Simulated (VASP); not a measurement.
# MnAs with PBE + D3(BJ) + U: from relaxation to properties, part 3 of 7

What structure and properties does PBE + D3(BJ) + U give MnAs, and how near are they to the measured ones? The start is a cell from a database of measured crystal structures.

VASP 6.6.1; PBE with D3(BJ), DFT+U (Mn d 3 eV), spin-polarised from a ferromagnetic start; plane waves and PAW (Mn_pv, As).

Still holding for the runs below: The magnetic state follows from one typed start and may not be the lowest. The k-mesh is coarse for a metal. A U on the itinerant d states of such a compound is hard to justify; it moves the bands at the Fermi level and favours large moments.

So far, moment of the cell, from the last line of the log (μB): step 2 (relaxing cell and atoms (PBE + D3(BJ) + U)) 7.99; step 3 (second relaxation) 7.99. The relaxed cell has a = 3.762, c = 5.971 Å (conventional setting).

The database entry behind the starting cell differs from later determinations by our own check (0.1 to 0.3 % short, probably kX units), so it need not match the best structure at ambient conditions.

## Step 4: Density, ELF and potential (PBE + D3(BJ) + U)

The relaxed cell gets a fresh self-consistent run, on a basis set for its own volume, to fix the density and to check the remaining stress.

Input file INCAR:

```
SYSTEM = MnAs
PREC = Accurate
ENCUT = 400
EDIFF = 1E-06
NELM = 100
ISMEAR = 0
SIGMA = 0.05
LREAL = .FALSE.
ALGO = Normal
GGA = PE
IVDW = 12
NBANDS = 26
ISPIN = 2
MAGMOM = 4 4 0 0
LDAU = .TRUE.
LDAUTYPE = 2
LDAUL = 2 -1
LDAUU = 3 0
LDAUJ = 0 0
LDAUPRINT = 1
LASPH = .TRUE.
LMAXMIX = 4
LORBIT = 11
LWAVE = .FALSE.
LCHARG = .TRUE.
ISIF = 2
LELF = .TRUE.
LVHAR = .TRUE.
```

Input file POSCAR:

```
MnAs
1.0
    3.7619062128      0.0000000000      0.0000000000
   -1.8809531064      3.2579063469      0.0000000000
    0.0000000000      0.0000000000      5.9710216440
Mn As
2 2
Direct
    0.0000000000      0.0000000000      0.0000000000
    0.0000000000      0.0000000000      0.5000000000
    0.3333333333      0.6666666667      0.2500000000
    0.6666666667      0.3333333333      0.7500000000
```

Input file KPOINTS:

```
Automatic mesh
0
Gamma
6 6 4
0 0 0
```

The projector-augmented-wave data sets are Mn_pv and As (PBE family, release 64).

Started as:

```console
$ mpirun -np 4 vasp_std
```

The log of the run:

```text
[banner, memory and clock lines left out]
running    4 mpi-ranks, on    1 nodes
 distrk:  each k-point on    4 cores,    1 groups
 distr:  one band on    1 cores,    4 groups

 POSCAR found type information on POSCAR MnAs
 POSCAR found :  2 types and       4 ions
 LDA part: xc-table for (Slater+PW92), standard interpolation
|                                                                             |
|           W    W    AA    RRRRR   N    N  II  N    N   GGGG   !!!           |
|           W    W   A  A   R    R  NN   N  II  NN   N  G    G  !!!           |
|           W    W  A    A  R    R  N N  N  II  N N  N  G       !!!           |
|           W WW W  AAAAAA  RRRRR   N  N N  II  N  N N  G  GGG   !            |
|           WW  WW  A    A  R   R   N   NN  II  N   NN  G    G                |
|           W    W  A    A  R    R  N    N  II  N    N   GGGG   !!!           |
|                                                                             |
|     The number of bands has been changed from the values supplied in        |
|     The orbitals not found in the WAVECAR file will be initialized with     |
|     random numbers, which is usually adequate. For correlated               |
|     calculations, however, you should redo the groundstate calculation.     |
|     I found NBANDS = 26. Now, NBANDS = 28.                                  |
|                                                                             |

 POSCAR, INCAR and KPOINTS ok, starting setup
 FFT: planning ... GRIDC
 FFT: planning ... GRID_SOFT
 FFT: planning ... GRID
 WAVECAR not read
 entering main loop
       N       E                     dE             d eps       ncg     rms          rms(c)
DAV:   1     0.295507976818E+03    0.29551E+03   -0.17546E+04  2576   0.114E+03
DAV:   2    -0.779777617876E+01   -0.30331E+03   -0.28996E+03  2388   0.341E+02
DAV:   3    -0.253776837131E+02   -0.17580E+02   -0.17167E+02  2700   0.896E+01
DAV:   4    -0.257306813469E+02   -0.35300E+00   -0.35184E+00  2592   0.121E+01
DAV:   5    -0.257349952136E+02   -0.43139E-02   -0.43135E-02  2564   0.157E+00    0.152E+01
DAV:   6    -0.256361636970E+02    0.98832E-01   -0.24444E+01  2476   0.529E+01    0.196E+01
DAV:   7    -0.247950161018E+02    0.84115E+00   -0.49854E+00  2472   0.253E+01    0.740E+00
DAV:   8    -0.248800563216E+02   -0.85040E-01   -0.36294E-01  2652   0.461E+00    0.430E+00
DAV:   9    -0.248507617608E+02    0.29295E-01   -0.84892E-02  2608   0.258E+00    0.171E+00
DAV:  10    -0.248802360358E+02   -0.29474E-01   -0.28063E-02  2588   0.175E+00    0.386E-01
DAV:  11    -0.248817568671E+02   -0.15208E-02   -0.41345E-03  2640   0.425E-01    0.123E-01
DAV:  12    -0.248818887080E+02   -0.13184E-03   -0.40300E-04  2488   0.150E-01    0.670E-02
DAV:  13    -0.248819377949E+02   -0.49087E-04   -0.95492E-05  2712   0.696E-02    0.434E-02
DAV:  14    -0.248819480534E+02   -0.10258E-04   -0.16076E-05  2524   0.329E-02    0.260E-02
DAV:  15    -0.248819520331E+02   -0.39798E-05   -0.34235E-06  2212   0.165E-02    0.698E-03
DAV:  16    -0.248819516367E+02    0.39645E-06   -0.25105E-06  2096   0.839E-03
   1 F= -.26254900E+02 E0= -.26254278E+02  d E =-.124449E-02  mag=     7.9928
```

Wall time 21 s (4 MPI ranks of Intel Xeon Platinum 8259CL at 2.50GHz (Skylake/Cascade Lake), shared host); peak memory 0.58 GiB.

Parts of OUTCAR (step 4):

```text
 Found     21 irreducible k-points:

   k-points           NKPTS =     21   k-points in BZ     NKDIM =     21   number of bands    NBANDS=     28

   NELECT =      36.0000    total number of electrons

atom =   1  type =  1  l = 2

 onsite density matrix

spin component  1

  0.9044 -0.0000  0.0000  0.0214 -0.0000
 -0.0000  0.8861 -0.0000 -0.0000  0.0214
  0.0000 -0.0000  0.9206  0.0000 -0.0000
  0.0214 -0.0000  0.0000  0.8861 -0.0000
 -0.0000  0.0214 -0.0000 -0.0000  0.9044

spin component  2

  0.0763  0.0000  0.0000 -0.0639  0.0000
  0.0000  0.1190  0.0000 -0.0000 -0.0639
  0.0000  0.0000  0.0528 -0.0000 -0.0000
 -0.0639 -0.0000 -0.0000  0.1190  0.0000
  0.0000 -0.0639 -0.0000  0.0000  0.0763

 occupancies and eigenvectors

  o =  0.0302  v =  0.0000  0.0000  0.0000  0.0000  0.0000  0.0002 -0.5844 -0.0000  0.0001 -0.8115      0.0000  0.0000  0.0000  0.0000  0.0000  0.0000  0.0000  0.0000  0.0000  0.0000
  o =  0.0302  v =  0.0000  0.0000  0.0000  0.0000  0.0000 -0.8115 -0.0001 -0.0000 -0.5844 -0.0002      0.0000  0.0000  0.0000  0.0000  0.0000  0.0000  0.0000  0.0000  0.0000  0.0000
  o =  0.0528  v =  0.0000  0.0000  0.0000  0.0000  0.0000 -0.0000  0.0000 -1.0000 -0.0000  0.0000      0.0000  0.0000  0.0000  0.0000  0.0000  0.0000  0.0000  0.0000  0.0000  0.0000
  o =  0.1650  v =  0.0000  0.0000  0.0000  0.0000  0.0000 -0.0000  0.8115  0.0000  0.0000 -0.5844      0.0000  0.0000  0.0000  0.0000  0.0000  0.0000  0.0000  0.0000  0.0000  0.0000
  o =  0.1650  v =  0.0000  0.0000  0.0000  0.0000  0.0000 -0.5844 -0.0000 -0.0000  0.8115  0.0000      0.0000  0.0000  0.0000  0.0000  0.0000  0.0000  0.0000  0.0000  0.0000  0.0000
  o =  0.8720  v =  0.0000 -0.8345  0.0000 -0.0000  0.5510  0.0000  0.0000  0.0000  0.0000  0.0000      0.0000  0.0000  0.0000  0.0000  0.0000  0.0000  0.0000  0.0000  0.0000  0.0000
  o =  0.8720  v =  0.5510  0.0000 -0.0000 -0.8345  0.0000  0.0000  0.0000  0.0000  0.0000  0.0000      0.0000  0.0000  0.0000  0.0000  0.0000  0.0000  0.0000  0.0000  0.0000  0.0000
  o =  0.9185  v =  0.0000  0.5510  0.0000  0.0000  0.8345  0.0000  0.0000  0.0000  0.0000  0.0000      0.0000  0.0000  0.0000  0.0000  0.0000  0.0000  0.0000  0.0000  0.0000  0.0000
  o =  0.9185  v = -0.8345  0.0000 -0.0000 -0.5510  0.0000  0.0000  0.0000  0.0000  0.0000  0.0000      0.0000  0.0000  0.0000  0.0000  0.0000  0.0000  0.0000  0.0000  0.0000  0.0000
  o =  0.9206  v =  0.0000 -0.0000  1.0000 -0.0000 -0.0000  0.0000  0.0000  0.0000  0.0000  0.0000      0.0000  0.0000  0.0000  0.0000  0.0000  0.0000  0.0000  0.0000  0.0000  0.0000

atom =   2  type =  1  l = 2

 onsite density matrix

spin component  1

  0.9044 -0.0000  0.0000 -0.0214 -0.0000
 -0.0000  0.8861  0.0000 -0.0000 -0.0214
  0.0000  0.0000  0.9206 -0.0000 -0.0000
 -0.0214 -0.0000 -0.0000  0.8861  0.0000
 -0.0000 -0.0214 -0.0000  0.0000  0.9044

spin component  2

  0.0763  0.0000  0.0000  0.0639  0.0000
  0.0000  0.1190 -0.0000 -0.0000  0.0639
  0.0000 -0.0000  0.0528  0.0000 -0.0000
  0.0639 -0.0000  0.0000  0.1190 -0.0000
  0.0000  0.0639 -0.0000 -0.0000  0.0763

 occupancies and eigenvectors

  o =  0.0302  v =  0.0000  0.0000  0.0000  0.0000  0.0000  0.0001  0.5844 -0.0000 -0.0001 -0.8115      0.0000  0.0000  0.0000  0.0000  0.0000  0.0000  0.0000  0.0000  0.0000  0.0000
  o =  0.0302  v =  0.0000  0.0000  0.0000  0.0000  0.0000 -0.8115  0.0001 -0.0000  0.5844 -0.0001      0.0000  0.0000  0.0000  0.0000  0.0000  0.0000  0.0000  0.0000  0.0000  0.0000
  o =  0.0528  v =  0.0000  0.0000  0.0000  0.0000  0.0000 -0.0000 -0.0000 -1.0000  0.0000  0.0000      0.0000  0.0000  0.0000  0.0000  0.0000  0.0000  0.0000  0.0000  0.0000  0.0000
  o =  0.1650  v =  0.0000  0.0000  0.0000  0.0000  0.0000 -0.0000 -0.8115  0.0000 -0.0000 -0.5844      0.0000  0.0000  0.0000  0.0000  0.0000  0.0000  0.0000  0.0000  0.0000  0.0000
  o =  0.1650  v =  0.0000  0.0000  0.0000  0.0000  0.0000 -0.5844  0.0000 -0.0000 -0.8115  0.0000      0.0000  0.0000  0.0000  0.0000  0.0000  0.0000  0.0000  0.0000  0.0000  0.0000
  o =  0.8720  v =  0.0000  0.8345  0.0000 -0.0000  0.5510  0.0000  0.0000  0.0000  0.0000  0.0000      0.0000  0.0000  0.0000  0.0000  0.0000  0.0000  0.0000  0.0000  0.0000  0.0000
  o =  0.8720  v =  0.5510  0.0000 -0.0000  0.8345  0.0000  0.0000  0.0000  0.0000  0.0000  0.0000      0.0000  0.0000  0.0000  0.0000  0.0000  0.0000  0.0000  0.0000  0.0000  0.0000
  o =  0.9185  v =  0.0000  0.5510 -0.0000  0.0000 -0.8345  0.0000  0.0000  0.0000  0.0000  0.0000      0.0000  0.0000  0.0000  0.0000  0.0000  0.0000  0.0000  0.0000  0.0000  0.0000
  o =  0.9185  v = -0.8345  0.0000 -0.0000  0.5510  0.0000  0.0000  0.0000  0.0000  0.0000  0.0000      0.0000  0.0000  0.0000  0.0000  0.0000  0.0000  0.0000  0.0000  0.0000  0.0000
  o =  0.9206  v =  0.0000 -0.0000 -1.0000 -0.0000  0.0000  0.0000  0.0000  0.0000  0.0000  0.0000      0.0000  0.0000  0.0000  0.0000  0.0000  0.0000  0.0000  0.0000  0.0000  0.0000

 E-fermi :   6.2656

 spin component 1
 k-point     1 :       0.0000    0.0000    0.0000
  band No.  band energies     occupation
    ...
     15       1.8321      1.00000
     16       1.8321      1.00000
     17       2.4067      1.00000
     18       2.4067      1.00000
     19       3.4928      1.00000
     20       6.8462      0.00000
     21       6.8462      0.00000
     22       7.3867      0.00000
     23       8.2960      0.00000
     24       8.2960      0.00000
    ...

 k-point     2 :       0.1667    0.0000    0.0000
  band No.  band energies     occupation
    ...
     17       2.3138      1.00000
     18       2.3986      1.00000
     19       3.4712      1.00000
     20       4.8944      1.00000
     21       6.1143      0.99999
     22       6.6828      0.00000
     23       7.5835      0.00000
     24       8.3800      0.00000
     25      11.0042      0.00000
     26      11.7948      0.00000
    ...

 k-point     3 :       0.3333   -0.0000    0.0000
  band No.  band energies     occupation
    ...
     18       2.3839      1.00000
     19       3.1276      1.00000
     20       3.3681      1.00000
     21       4.8294      1.00000
     22       4.9588      1.00000
     23       7.0463      0.00000
     24       8.4409      0.00000
     25      10.4706      0.00000
     26      11.0872      0.00000
     27      11.1624      0.00000
    ...

 k-point     4 :       0.5000   -0.0000    0.0000
  band No.  band energies     occupation
    ...
     19       2.5172      1.00000
     20       3.0211      1.00000
     21       3.9554      1.00000
     22       4.3934      1.00000
     23       6.0816      1.00000
     24       8.4573      0.00000
     25      10.3783      0.00000
     26      10.4511      0.00000
     27      11.1360      0.00000
     28      11.8894      0.00000

 Edisp (eV)   -1.37295

  Total       0.00219     0.00219    -0.00357     0.00000     0.00000    -0.00000
  in kB       0.04804     0.04804    -0.07824     0.00000     0.00000    -0.00000
  external pressure =        0.01 kB  Pullay stress =        0.00 kB

 POSITION                                       TOTAL-FORCE (eV/Angst)
 -----------------------------------------------------------------------------------
      0.00000      0.00000      0.00000         0.000000      0.000000      0.000000
      0.00000      0.00000      2.98551         0.000000      0.000000      0.000000
     -0.00000      2.17194      1.49276        -0.000000      0.000000     -0.000000
      1.88095      1.08597      4.47827        -0.000000     -0.000000      0.000000
 -----------------------------------------------------------------------------------
    total drift:                               -0.000000      0.000000     -0.000000

  FREE ENERGIE OF THE ION-ELECTRON SYSTEM (eV)
  ---------------------------------------------------
  free  energy   TOTEN  =       -26.2549002963 eV

  energy  without entropy=      -26.2536558056  energy(sigma->0) =      -26.25427805

[... 10 parts as in an earlier step ...]

[... 9 further parts left out ...]
```

With spin, VASP writes an ELF for each channel.

Numbers from this step:

```
SCF cycles : 16
bands      : 28
pressure   : 5.95e-4 GPa
```

Valence electrons inside each PAW sphere by angular momentum. Sphere charges, by row:

| atom | s (e) | p (e) | d (e) | tot (e) |
| --- | --- | --- | --- | --- |
| Mn1 | 0.277 | 6.23 | 4.925 | 11.43 |
| Mn2 | 0.277 | 6.23 | 4.925 | 11.43 |
| As3 | 1.242 | 1.534 | 0.032 | 2.807 |
| As4 | 1.242 | 1.534 | 0.032 | 2.807 |

Spin density in the ac plane at fractional y = 0.000, with atoms of Mn within 0.2 Å of it.

Values in e/Å³, 22 rows by 14 columns, each cell a mean:
```
4.9 3.3 1.2 0.3 0.1 0.0 0.0 0.0 0.0 0.0 0.1 0.4 1.7 3.8
2.2 1.4 0.5 0.1 0.1 0.0 0.0 0.0 0.0 0.0 0.1 0.2 0.7 1.7
0.5 0.4 0.2 0.1 0.0 0.0 0.0 0.0 0.0 0.0 0.0 0.1 0.2 0.4
0.1 0.1 0.1 0.0 0.0 0.0 0.0 0.0 0.0 0.0 0.0 0.0 0.1 0.1
0.0 0.0 0.0 0.0 0.0 0.0 0.0 0.0 0.0 0.0 0.0 0.0 0.0 0.0
0.0 0.0 0.0 0.0 0.0 0.0 0.0 0.0 0.0 0.0 0.0 0.0 0.0 0.0
0.1 0.1 0.0 0.0 0.0 0.0 0.0 0.0 0.0 0.0 0.0 0.0 0.1 0.1
0.3 0.2 0.1 0.0 0.0 0.0 0.0 0.0 0.0 0.0 0.0 0.1 0.1 0.2
1.6 1.1 0.4 0.1 0.0 0.0 0.0 0.0 0.0 0.0 0.1 0.2 0.5 1.2
4.3 2.9 1.1 0.2 0.1 0.0 0.0 0.0 0.0 0.0 0.1 0.4 1.4 3.3
6.3 4.3 1.7 0.3 0.1 0.0 0.0 0.0 0.0 0.0 0.1 0.6 2.2 4.9
4.9 3.3 1.2 0.3 0.1 0.0 0.0 0.0 0.0 0.0 0.1 0.4 1.7 3.8
2.2 1.4 0.5 0.1 0.1 0.0 0.0 0.0 0.0 0.0 0.1 0.2 0.7 1.7
0.5 0.4 0.2 0.1 0.0 0.0 0.0 0.0 0.0 0.0 0.0 0.1 0.2 0.4
0.1 0.1 0.1 0.0 0.0 0.0 0.0 0.0 0.0 0.0 0.0 0.0 0.1 0.1
0.0 0.0 0.0 0.0 0.0 0.0 0.0 0.0 0.0 0.0 0.0 0.0 0.0 0.0
0.0 0.0 0.0 0.0 0.0 0.0 0.0 0.0 0.0 0.0 0.0 0.0 0.0 0.0
0.1 0.1 0.0 0.0 0.0 0.0 0.0 0.0 0.0 0.0 0.0 0.0 0.1 0.1
0.3 0.2 0.1 0.0 0.0 0.0 0.0 0.0 0.0 0.0 0.0 0.1 0.1 0.2
1.6 1.1 0.4 0.1 0.0 0.0 0.0 0.0 0.0 0.0 0.1 0.2 0.5 1.2
4.3 2.9 1.1 0.2 0.1 0.0 0.0 0.0 0.0 0.0 0.1 0.4 1.4 3.3
6.3 4.3 1.7 0.3 0.1 0.0 0.0 0.0 0.0 0.0 0.1 0.6 2.2 4.9
```
Columns run along a (3.8 Å), rows up along c (6.0 Å). Atoms in or near the plane, at fractional coordinates: Mn at (0.00, 0.00), Mn at (0.00, 0.50).

Valence density in the ac plane at fractional y = 0.000, with atoms of Mn within 0.2 Å of it. It is the smooth field of the valence electrons, not physical close to the nuclei.

Values in e/Å³, 22 rows by 14 columns, each cell a mean:
```
13  9  4  1  0  0  0  0  0  0  0  1  5 11
 6  4  2  0  0  0  0  0  0  0  0  1  2  5
 1  1  0  0  0  0  0  0  0  0  0  0  1  1
 0  0  0  0  0  0  0  0  0  0  0  0  0  0
 0  0  0  0  0  0  0  0  0  0  0  0  0  0
 0  0  0  0  0  0  0  0  0  0  0  0  0  0
 0  0  0  0  0  0  0  0  0  0  0  0  0  0
 1  1  0  0  0  0  0  0  0  0  0  0  0  1
 5  3  1  0  0  0  0  0  0  0  0  0  2  3
12  8  3  1  0  0  0  0  0  0  0  1  4  9
16 12  5  1  0  0  0  0  0  0  0  1  6 13
13  9  4  1  0  0  0  0  0  0  0  1  5 11
 6  4  2  0  0  0  0  0  0  0  0  1  2  5
 1  1  0  0  0  0  0  0  0  0  0  0  1  1
 0  0  0  0  0  0  0  0  0  0  0  0  0  0
 0  0  0  0  0  0  0  0  0  0  0  0  0  0
 0  0  0  0  0  0  0  0  0  0  0  0  0  0
 0  0  0  0  0  0  0  0  0  0  0  0  0  0
 1  1  0  0  0  0  0  0  0  0  0  0  0  1
 5  3  1  0  0  0  0  0  0  0  0  0  2  3
12  8  3  1  0  0  0  0  0  0  0  1  4  9
16 12  5  1  0  0  0  0  0  0  0  1  6 13
```
Columns run along a (3.8 Å), rows up along c (6.0 Å). Atoms in or near the plane, at fractional coordinates: Mn at (0.00, 0.00), Mn at (0.00, 0.50).

Electrostatic potential energy in the ac plane at fractional y = 0.000, with atoms of Mn within 0.2 Å of it. With pseudopotentials it is smooth inside the atoms' cores, unlike the true potential.

Ten even steps from '0' (-52 eV) to '9' (2 eV), each cell a mean:
```
00369999998520
12479999999642
45799999999875
88999999999998
99999999999999
99999999999999
89999999999999
66899999999976
23589999999743
01369999998520
00268999998410
00369999998520
12479999999642
45799999999875
88999999999998
99999999999999
99999999999999
89999999999999
66899999999976
23589999999743
01369999998520
00268999998410
```
Columns run along a (3.8 Å; values clipped at the 3rd and 97th percentile), rows up along c (6.0 Å). Atoms in or near the plane, at fractional coordinates: Mn at (0.00, 0.00), Mn at (0.00, 0.50).

In this run the pressure is 0.00 GPa, small enough to go on.

(Continued in part 4 of 7.)

[Lines on the potential files, build, host, timing and source positions are cut from VASP's logs without a mark.]

[Logs are printed without paths, hosts, clocks, repeated set-up lines and the standing remarks that a program may print on its own settings, such as how far it seeks lower states.]

[Hosts, paths, dates, database ids (printed as entryN), source tags and the programs' standing remarks are cut or masked in the printed files.]

[A measured line is paired with the nearest computed mode of its activity, which favours agreement.]

[In band tables of VASP the shares of atoms and orbitals are scaled to a sum of 1 inside the atoms' spheres.]
